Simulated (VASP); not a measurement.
A run of VASP 6.6.1 is set up as follows.

Contents of INCAR:

```
  PREC = Accurate
  ENCUT = 520
  EDIFF = 1E-6
  ISMEAR = -1
  SIGMA = 0.1
  LREAL = Auto
  LASPH = T
  NELM = 80
  ALGO = Normal
  ISIF = 2
  LWAVE = F
  LCHARG = F
  GGA = PE
  NBANDS = 84
```

Contents of KPOINTS:

```
Automatic mesh
0
Gamma
  3 3 2
```

Contents of POSCAR:

```
Rb4Ge2F11
1.0
    5.8919780900      0.0000006300      0.0000000000
   -2.9459890000      5.1026027400      0.0000000000
    0.0000000000      0.0000000000      9.6984780000
Rb F Ge
4 11 2
Direct
    0.3261275393      0.6593858009      0.3566324531
    0.6696110091      0.3490129781      0.1434967425
    0.3316865336      0.6692023591      0.8491985031
    0.6604870403      0.3316163672      0.6616526841
    0.1604177665      0.8675684008      0.1063077114
    0.1604229142      0.3203858858      0.0988438598
    0.7189346051      0.8741790757      0.1154190379
    1.2219909564      0.1356029982      0.3588671336
    0.8156598298      0.6228675145      0.4059731847
    0.1643980786      0.8600293066      0.5995337619
    0.1334764100      0.2972923806      0.5989971829
    0.6609140946      0.8291216854      0.6148845211
    0.8499564409      0.1501060348      0.8940659555
    0.2980582994      0.1523484880      0.8908674124
    0.8504797462      0.7072663988      0.9003675628
    0.0064629956      0.0115682131      0.0015463251
   -0.0284344925     -0.0291468863      0.5000290767
```

Potentials or basis: VASP PAW PBE potentials, release 64 (Rb_sv, F, Ge_d).

Command:

```console
$ cat potpaw_PBE.64/Rb_sv/POTCAR potpaw_PBE.64/F/POTCAR potpaw_PBE.64/Ge_d/POTCAR > POTCAR
$ mpirun -np 1 vasp_std > vasp.out
```

Q: Predict the pressure.

A: 1.7 GPa.

Q: Predict the band gap on the k mesh.

A: None (metal or under the smearing width).

Q: Estimate the largest force.

A: 0.522 eV/Å.

Stress tensor (GPa, compression positive):
```
 1.55  0.45 -0.14
 0.45  1.77 -0.21
-0.14 -0.21  1.84
```

Caveat: the k mesh is coarse (spacing up to 0.41 Å⁻¹), so the values aren't converged; an odd number of electrons without spin polarisation forces a metal; a magnetic or distorted state may lie lower.

The PBE single point behind this (17 atoms in its input) took 5.5 min of wall time on one MPI rank of Intel Xeon Platinum 8559C (Emerald Rapids). The host was shared with other jobs.
